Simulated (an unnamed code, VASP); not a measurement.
# HfO2 (P2_1/c): VASP beside the unnamed code, part 2 of 2

One calculation is typed for both programs; each brings its own data sets. How far apart do they land? The cell is taken from a series of runs on this material, whose earlier steps may have relaxed, scaled, displaced or heated it; both programs get it as it stands.

VASP 6.6.1 and the unnamed code.

So far: The structure; VASP: single point, r2SCAN.

## Step 2: VASP: single point, r2SCAN (continued)

Level of this step: r2SCAN; plane waves and PAW (Hf_pv, O) (VASP).

Parts of OUTCAR (step 2):

```text
ion  position               nearest neighbor table
   1  0.138  0.458  0.708-  16 2.04  23 2.05   9 2.14  13 2.14  10 2.16  12 2.24  11 2.25   7 3.31
                             4 3.42   4 3.42   2 3.44   2 3.44   3 3.46   3 3.56
   2  0.362  0.958  0.792-  15 2.04  24 2.05  10 2.14  14 2.14   9 2.16  11 2.24  12 2.25   8 3.31
                             3 3.42   3 3.42   1 3.44   1 3.44   4 3.46   4 3.56
   3  0.362  0.542  0.292-  14 2.04  21 2.05  11 2.14  15 2.14  12 2.16  10 2.24   9 2.25   5 3.31
                             2 3.42   2 3.42   4 3.44   4 3.44   1 3.46   1 3.56
   4  0.138  0.042  0.208-  13 2.04  22 2.05  12 2.14  16 2.14  11 2.16   9 2.24  10 2.25   6 3.31
                             1 3.42   1 3.42   3 3.44   3 3.44   2 3.46   2 3.56
   5  0.638  0.458  0.708-  24 2.04  15 2.05  17 2.14  21 2.14  18 2.16  20 2.24  19 2.25   3 3.31
                             8 3.42   8 3.42   6 3.44   6 3.44   7 3.46   7 3.56
   6  0.862  0.958  0.792-  23 2.04  16 2.05  18 2.14  22 2.14  17 2.16  19 2.24  20 2.25   4 3.31
                             7 3.42   7 3.42   5 3.44   5 3.44   8 3.46   8 3.56
   7  0.862  0.542  0.292-  22 2.04  13 2.05  19 2.14  23 2.14  20 2.16  18 2.24  17 2.25   1 3.31
                             6 3.42   6 3.42   8 3.44   8 3.44   5 3.46   5 3.56
   8  0.638  0.042  0.208-  21 2.04  14 2.05  20 2.14  24 2.14  19 2.16  17 2.24  18 2.25   2 3.31
                             5 3.42   5 3.42   7 3.44   7 3.44   6 3.46   6 3.56
   9  0.224  0.742  0.978-   1 2.14   2 2.16   4 2.24   3 2.25
  10  0.276  0.242  0.522-   2 2.14   1 2.16   3 2.24   4 2.25
  11  0.276  0.258  0.022-   3 2.14   4 2.16   2 2.24   1 2.25
  12  0.224  0.758  0.478-   4 2.14   3 2.16   1 2.24   2 2.25
  13  0.035  0.333  0.344-   4 2.04   7 2.05   1 2.14
  14  0.465  0.833  0.156-   3 2.04   8 2.05   2 2.14
  15  0.465  0.667  0.656-   2 2.04   5 2.05   3 2.14
  16  0.035  0.167  0.844-   1 2.04   6 2.05   4 2.14
  17  0.724  0.742  0.978-   5 2.14   6 2.16   8 2.24   7 2.25
  18  0.776  0.242  0.522-   6 2.14   5 2.16   7 2.24   8 2.25
  19  0.776  0.258  0.022-   7 2.14   8 2.16   6 2.24   5 2.25
  20  0.724  0.758  0.478-   8 2.14   7 2.16   5 2.24   6 2.25
  21  0.535  0.333  0.344-   8 2.04   3 2.05   5 2.14
  22  0.965  0.833  0.156-   7 2.04   4 2.05   6 2.14
  23  0.965  0.667  0.656-   6 2.04   1 2.05   7 2.14
  24  0.535  0.167  0.844-   5 2.04   2 2.05   8 2.14

  LATTYP: Found a simple monoclinic cell.
 ALAT       =     5.2966486485
 B/A-ratio  =     0.9782250398
 C/A-ratio  =     1.9313069336
 COS(beta)  =    -0.1643933560

 Subroutine GETGRP returns: Found  4 space group operations
 (whereof  2 operations were pure point group operations)

The static configuration has the point symmetry S_2 .
 The point group associated with its full space group is C_2h.

   k-points           NKPTS =     32   k-points in BZ     NKDIM =     32   number of bands    NBANDS=    112

   dimension x,y,z NGX =    80 NGY =   42 NGZ =   42
   dimension x,y,z NGXF=   160 NGYF=   84 NGZF=   84

   ENCUT  =  580.0 eV  42.63 Ry    6.53 a.u.  20.09 10.17 10.40*2*pi/ulx,y,z

   NELECT =     176.0000    total number of electrons

 k-points in reciprocal lattice and weights: Points of the shifted mesh
   0.25000000  0.12500000  0.12500000       0.031
   0.25000000  0.12500000  0.37500000       0.031
   0.25000000  0.12500000  0.62500000       0.031
   0.25000000  0.12500000  0.87500000       0.031
   0.25000000  0.37500000  0.12500000       0.031
   0.25000000  0.37500000  0.37500000       0.031
   0.25000000  0.37500000  0.62500000       0.031
   0.25000000  0.37500000  0.87500000       0.031
   0.25000000  0.62500000  0.12500000       0.031
[...]
0.75000000  0.87500000  0.62500000       0.031
   0.75000000  0.87500000  0.87500000       0.031

 average (electrostatic) potential at core
       1 -43.6983       2 -43.6983       3 -43.6983       4 -43.6983       5 -43.6983
       6 -43.6983       7 -43.6983       8 -43.6983       9 -74.4229      10 -74.4229
      11 -74.4229      12 -74.4229      13 -74.0017      14 -74.0017      15 -74.0017
      16 -74.0017      17 -74.4229      18 -74.4229      19 -74.4229      20 -74.4229
      21 -74.0017      22 -74.0017      23 -74.0017      24 -74.0017

 E-fermi :   5.0002

 k-point     1 :       0.2500    0.1250    0.1250
  band No.  band energies     occupation
    ...
     84       1.9931      2.00000
     85       2.1088      2.00000
     86       2.1133      2.00000
     87       2.5890      2.00000
     88       2.6164      2.00000
     89       7.5133      0.00000
     90       7.7962      0.00000
     91       8.0350      0.00000
     92       8.1732      0.00000
     93       8.3123      0.00000
    ...

 k-point     2 :       0.2500    0.1250    0.3750
  band No.  band energies     occupation
    ...
     84       1.8684      2.00000
     85       2.0710      2.00000
     86       2.1015      2.00000
     87       2.3389      2.00000
     88       2.3398      2.00000
     89       7.6198      0.00000
     90       7.7433      0.00000
     91       7.7949      0.00000
     92       8.0227      0.00000
     93       8.3522      0.00000
    ...

 k-point     3 :       0.2500    0.1250    0.6250
  band No.  band energies     occupation
    ...
     84       1.9317      2.00000
     85       2.1492      2.00000
     86       2.2494      2.00000
     87       2.3253      2.00000
     88       2.3906      2.00000
     89       7.4540      0.00000
     90       7.8183      0.00000
     91       7.8671      0.00000
     92       8.1722      0.00000
     93       8.3437      0.00000
    ...

  Total       -6.3971360     -6.4174738     -6.2859232      0.0000000      0.0000000     -0.3882075
  in kB      -37.0127876    -37.1304590    -36.3693286      0.0000000      0.0000000     -2.2461053
  external PRESSURE =     -36.8375250 kB  Pullay stress =       0.0000000 kB

  energy-cutoff  :      580.00
  volume of cell :      276.91
      direct lattice vectors                 reciprocal lattice vectors
    10.229450490  0.000000000  0.008781920     0.097742903  0.000000000  0.016376165
     0.000000000  5.181314335  0.000000000     0.000000000  0.193001222  0.000000000
    -0.875218800  0.000000000  5.223837570    -0.000164318  0.000000000  0.191402618

 POSITION                                       TOTAL-FORCE (eV/Angst)
 -----------------------------------------------------------------------------------
      0.79269      2.37394      3.70106        -0.075784     -0.021019     -0.065903
      3.00921      4.96459      4.13909         0.075784     -0.021019      0.065903
      3.44682      2.80738      1.52717         0.075784      0.021019      0.065903
      1.23030      0.21672      1.08914        -0.075784      0.021019     -0.065903
      5.90741      2.37394      3.70545        -0.075784     -0.021019     -0.065903
      8.12393      4.96459      4.14348         0.075784     -0.021019      0.065903
      8.56154      2.80738      1.53156         0.075784      0.021019      0.065903
      6.34502      0.21672      1.09353        -0.075784      0.021019     -0.065903
      1.43505      3.84646      5.11308         0.046252     -0.006830     -0.014682
      2.36685      1.25580      2.72706        -0.046252     -0.006830      0.014682
      2.80446      1.33485      0.11514        -0.046252      0.006830      0.014682
      1.87266      3.92551      2.50117         0.046252      0.006830     -0.014682
      0.05643      1.72784      1.79868         0.011121     -0.001926      0.043375
      4.62068      4.31850      0.81763        -0.011121     -0.001926     -0.043375
      4.18307      3.45347      3.42955        -0.011121      0.001926     -0.043375
     -0.38118      0.86282      4.41060         0.011121      0.001926      0.043375
      6.54977      3.84646      5.11748         0.046252     -0.006830     -0.014682
      7.48157      1.25580      2.73145        -0.046252     -0.006830      0.014682
      7.91918      1.33485      0.11954        -0.046252      0.006830      0.014682
      6.98738      3.92551      2.50556         0.046252      0.006830     -0.014682
      5.17116      1.72784      1.80307         0.011121     -0.001926      0.043375
      9.73541      4.31850      0.82202        -0.011121     -0.001926     -0.043375
      9.29780      3.45347      3.43394        -0.011121      0.001926     -0.043375
      4.73355      0.86282      4.41499         0.011121      0.001926      0.043375
 -----------------------------------------------------------------------------------
    total drift:                                0.000000     -0.000000     -0.000000

  FREE ENERGIE OF THE ION-ELECTRON SYSTEM (eV)
  ---------------------------------------------------
  free  energy   TOTEN  =      -550.4327528653 eV

  energy  without entropy=     -550.4327528653  energy(sigma->0) =     -550.43275287

 total charge
# of ion       s       p       d       tot
------------------------------------------
    1        0.317   6.625   1.428   8.370
    2        0.317   6.625   1.428   8.370
    3        0.317   6.625   1.428   8.370
    4        0.317   6.625   1.428   8.370
    5        0.317   6.625   1.428   8.370
    6        0.317   6.625   1.428   8.370
    7        0.317   6.625   1.428   8.370
    8        0.317   6.625   1.428   8.370
    9        1.559   3.573   0.000   5.132
   10        1.559   3.573   0.000   5.132
   11        1.559   3.573   0.000   5.132
   12        1.559   3.573   0.000   5.132
   13        1.564   3.581   0.000   5.145
   14        1.564   3.581   0.000   5.145
   15        1.564   3.581   0.000   5.145
   16        1.564   3.581   0.000   5.145
   17        1.559   3.573   0.000   5.132
   18        1.559   3.573   0.000   5.132
   19        1.559   3.573   0.000   5.132
   20        1.559   3.573   0.000   5.132
   21        1.564   3.581   0.000   5.145
   22        1.564   3.581   0.000   5.145
   23        1.564   3.581   0.000   5.145
   24        1.564   3.581   0.000   5.145
--------------------------------------------------
tot         27.527 110.230  11.420 149.178

[... 3 further parts left out ...]
```

The run ends at a pressure of -3.68 GPa, with forces up to 0.10 eV/Å.

## Step 3: unnamed code: single point, r2SCAN

The unnamed code runs on its PAW soft_1 files.

The same cell, functional, mesh and smearing now go to the unnamed code.

input.yaml

```yaml
crystal:
  lattice:
    - [10.22945049, 0.0, 0.00878192]
    - [0.0, 5.181314335, 0.0]
    - [-0.8752188, 0.0, 5.22383757]
  atoms:
    - { symbol: Hf, position: [0.13808867, 0.45817284, 0.70826142] }
    - { symbol: Hf, position: [0.36191133, 0.95817284, 0.79173858] }
    - { symbol: Hf, position: [0.36191133, 0.54182716, 0.29173858] }
    - { symbol: Hf, position: [0.13808867, 0.04182716, 0.20826142] }
    - { symbol: O, position: [0.223998485, 0.74237157, 0.97842192] }
    - { symbol: O, position: [0.276001515, 0.24237157, 0.52157808] }
    - { symbol: O, position: [0.276001515, 0.25762843, 0.02157808] }
    - { symbol: O, position: [0.223998485, 0.75762843, 0.47842192] }
    - { symbol: O, position: [0.034971335, 0.33347536, 0.34426322] }
    - { symbol: O, position: [0.465028665, 0.83347536, 0.15573678] }
    - { symbol: O, position: [0.465028665, 0.66652464, 0.65573678] }
    - { symbol: O, position: [0.034971335, 0.16652464, 0.84426322] }
    - { symbol: Hf, position: [0.63808867, 0.45817284, 0.70826142] }
    - { symbol: Hf, position: [0.86191133, 0.95817284, 0.79173858] }
    - { symbol: Hf, position: [0.86191133, 0.54182716, 0.29173858] }
    - { symbol: Hf, position: [0.63808867, 0.04182716, 0.20826142] }
    - { symbol: O, position: [0.723998485, 0.74237157, 0.97842192] }
    - { symbol: O, position: [0.776001515, 0.24237157, 0.52157808] }
    - { symbol: O, position: [0.776001515, 0.25762843, 0.02157808] }
    - { symbol: O, position: [0.723998485, 0.75762843, 0.47842192] }
    - { symbol: O, position: [0.534971335, 0.33347536, 0.34426322] }
    - { symbol: O, position: [0.965028665, 0.83347536, 0.15573678] }
    - { symbol: O, position: [0.965028665, 0.66652464, 0.65573678] }
    - { symbol: O, position: [0.534971335, 0.16652464, 0.84426322] }
basis:
  ecutwfc: 500.0
  ecutrho_ratio: 4
  xc_grid: 2
  fft_grid_basis: typed
  precision: f64
kpoints:
  mp_grid: { grid: [2, 4, 4], shift: [0.5, 0.5, 0.5] }
hamiltonian:
  xc: r2scan
  pseudopotentials:
    kind: paw
    paw: { folder: soft_1, O: "soft_1/O.paw", Hf: "soft_1/Hf.paw" }
scf:
  max_iter: 80
  self_checks: high
  occupations: { method: fermi_dirac, width: 0.01 }
output:
  forces: true
checkpoint:
  write: "../host.point.run"
  compress: false
  write_wavefunctions: true
  write_every: 100000
```

Started as:

```
dft run input.yaml --threads 32 --pin off --max-ram 56524MiB --backend cuda --events-out ev --progress --plain --runs-dir out --max-vram 78GiB
```

The log of the run:

```text
Engine: dft, aarch64-unknown-linux-gnu
[...]
Pseudopotential: Hf, paw, valence charge 26, recommended cutoff 500 eV (meta_gga), soft_1/Hf.paw
Pseudopotential: O, paw, valence charge 6, recommended cutoff 500 eV (meta_gga), soft_1/O.paw
Functional definition: r2SCAN
[...]
Crystal: 24 atoms, lattice volume = 276.914 Å³
Basis set: ecut = 500 eV, 7051 PW (Γ), exchange–correlation on 150×80×80 points (8 copies of the dense FFT grid, shifted against one another)
Bands: 183, of which v1, the nominal top of the filled ones, is band 152 counted from 1 (151 counted from 0)
[...]
Space group: P21/c (ITA 14), of the structure as read, at distance tolerance 6.5e-5 Å
k-points: 8 of 32
[...]
Functional: x = r2scan, c = r2scan; τ floored in thin density (d = 2e-4 eV/Å³)
SCF iter   1: F=—  HF=-135019.602277 eV  |F-HF|=—  |Δ(HF+E_count)|=         —  Δρ=8.88e-2  dr2=1.69e1  dr2_τ=1.29e0  ethr=3.10e-3  ⟨swp⟩=6.0  Hψ=4425  notcnv=0  defer=148
preconditioner: auto → Resta (q_TF=auto, 2.771 Å⁻¹)  ε∞=4.5  [insulator: Δε(μ)=3.992 eV  Ē_g=20.107 eV  σ=0.010 eV  W_gap=1.00  n_scr=104 (ndim 8)  ℏωp=37.9 eV  f_vac=0.008  D(μ)=0.00/eV (n_scr^D=0)   [...]
SCF iter   2: F=—  HF=-135017.701596 eV  |F-HF|=—  |Δ(HF+E_count)|=    1.90e0  Δρ=4.45e-2  dr2=4.72e0  dr2_τ=3.26e-1  ethr=3.10e-3  ⟨swp⟩=2.0  Hψ=2954  notcnv=0  defer=198
[...]
SCF iter  10: F=—  HF=-135017.269722 eV  |F-HF|=—  |Δ(HF+E_count)|=   1.08e-6  Δρ=1.10e-5  dr2=2.80e-7  dr2_τ=4.67e-8  ethr=3.34e-9  ⟨swp⟩=2.0  Hψ=2481  notcnv=0  defer=198
SCF iter  11: F=-135017.269722 eV  HF=-135017.269722 eV  |F-HF|=9.60e-10  |Δ(HF+E_count)|=   1.24e-7  Δρ=2.94e-6  dr2=1.76e-8  dr2_τ=2.58e-9  ethr=3.29e-11  ⟨swp⟩=11.5  Hψ=7094  notcnv=0
SCF 1 converged in 11 iterations: F = -135017.269722 eV  dr2 = 1.76e-8
[...]
SCF converged after 11 iterations
[...]
```

The job ended after 1.8 s (1 × NVIDIA GB200 (shared by up to 2 runs) with 32 threads of Arm Neoverse V2, shared host; peak memory 1.4 GiB).

## Step 4: Differences

Known differences besides the potentials themselves: VASP keeps PBE cores, the unnamed code makes them for the functional; the data sets hold 304 valence electrons in the unnamed code (on its PAW soft_1 files) and 176 in VASP; the cutoff is 500 eV in the unnamed code and 580 eV in VASP. Total energies have different zeros and are not compared.

Both answers:

| quantity | unnamed code | VASP | difference |
| --- | --- | --- | --- |
| gap on the k mesh (eV) | 4.795 | 4.756 | +0.039 |

Forces on 7 of the 24 atoms, those with the largest forces and the largest differences (eV/Å; atoms numbered as in POSCAR):

| atom | unnamed code x, y, z | VASP x, y, z |
| --- | --- | --- |
| Hf1 | 0.001, -0.001, 0.000 | -0.076, -0.021, -0.066 |
| Hf2 | -0.001, -0.001, 0.000 | 0.076, -0.021, 0.066 |
| Hf3 | -0.001, 0.001, 0.000 | 0.076, 0.021, 0.066 |
| Hf4 | 0.001, 0.001, 0.000 | -0.076, 0.021, -0.066 |
| Hf5 | 0.001, -0.001, 0.000 | -0.076, -0.021, -0.066 |
| Hf6 | -0.001, -0.001, 0.000 | 0.076, -0.021, 0.066 |
| Hf7 | -0.001, 0.001, 0.000 | 0.076, 0.021, 0.066 |

The forces differ by 41 meV/Å r.m.s., where the r.m.s. force is 0.001 eV/Å in the unnamed code and 0.041 eV/Å in VASP: the atoms lie near their places of rest in the unnamed code, so a percentage would say little (all taken over all components). A gap on the mesh is an upper bound, since the band edges may lie between its points; neither run holds spin-orbit coupling, which can move the band edges of a compound of Hf.

## Step 5: Summary of results

- r.m.s. force difference (single point, r2SCAN): 41 meV/Å

**Reading.** The r.m.s. force difference is 41 meV/Å (single point, r2SCAN), beyond the 12 meV/Å picked in this series as the mark of a large difference. The data sets hold unlike numbers of valence electrons (304 in the unnamed code and 176 in VASP), so part of the differences may come from the potentials. What causes the difference of the single point, r2SCAN pair stays open here. How closely two codes agree says nothing of how well the functional describes the real material.

[Lines on the potential files, build, host, timing and source positions are cut from VASP's logs without a mark.]

[Logs are printed without paths, hosts, clocks, repeated set-up lines and the standing remarks that a program may print on its own settings, such as how far it seeks lower states.]

[Hosts, paths, dates, database ids (printed as entryN), source tags and the programs' standing remarks are cut or masked in the printed files.]

[VASP runs that did not converge can be left out without a line of their own.]
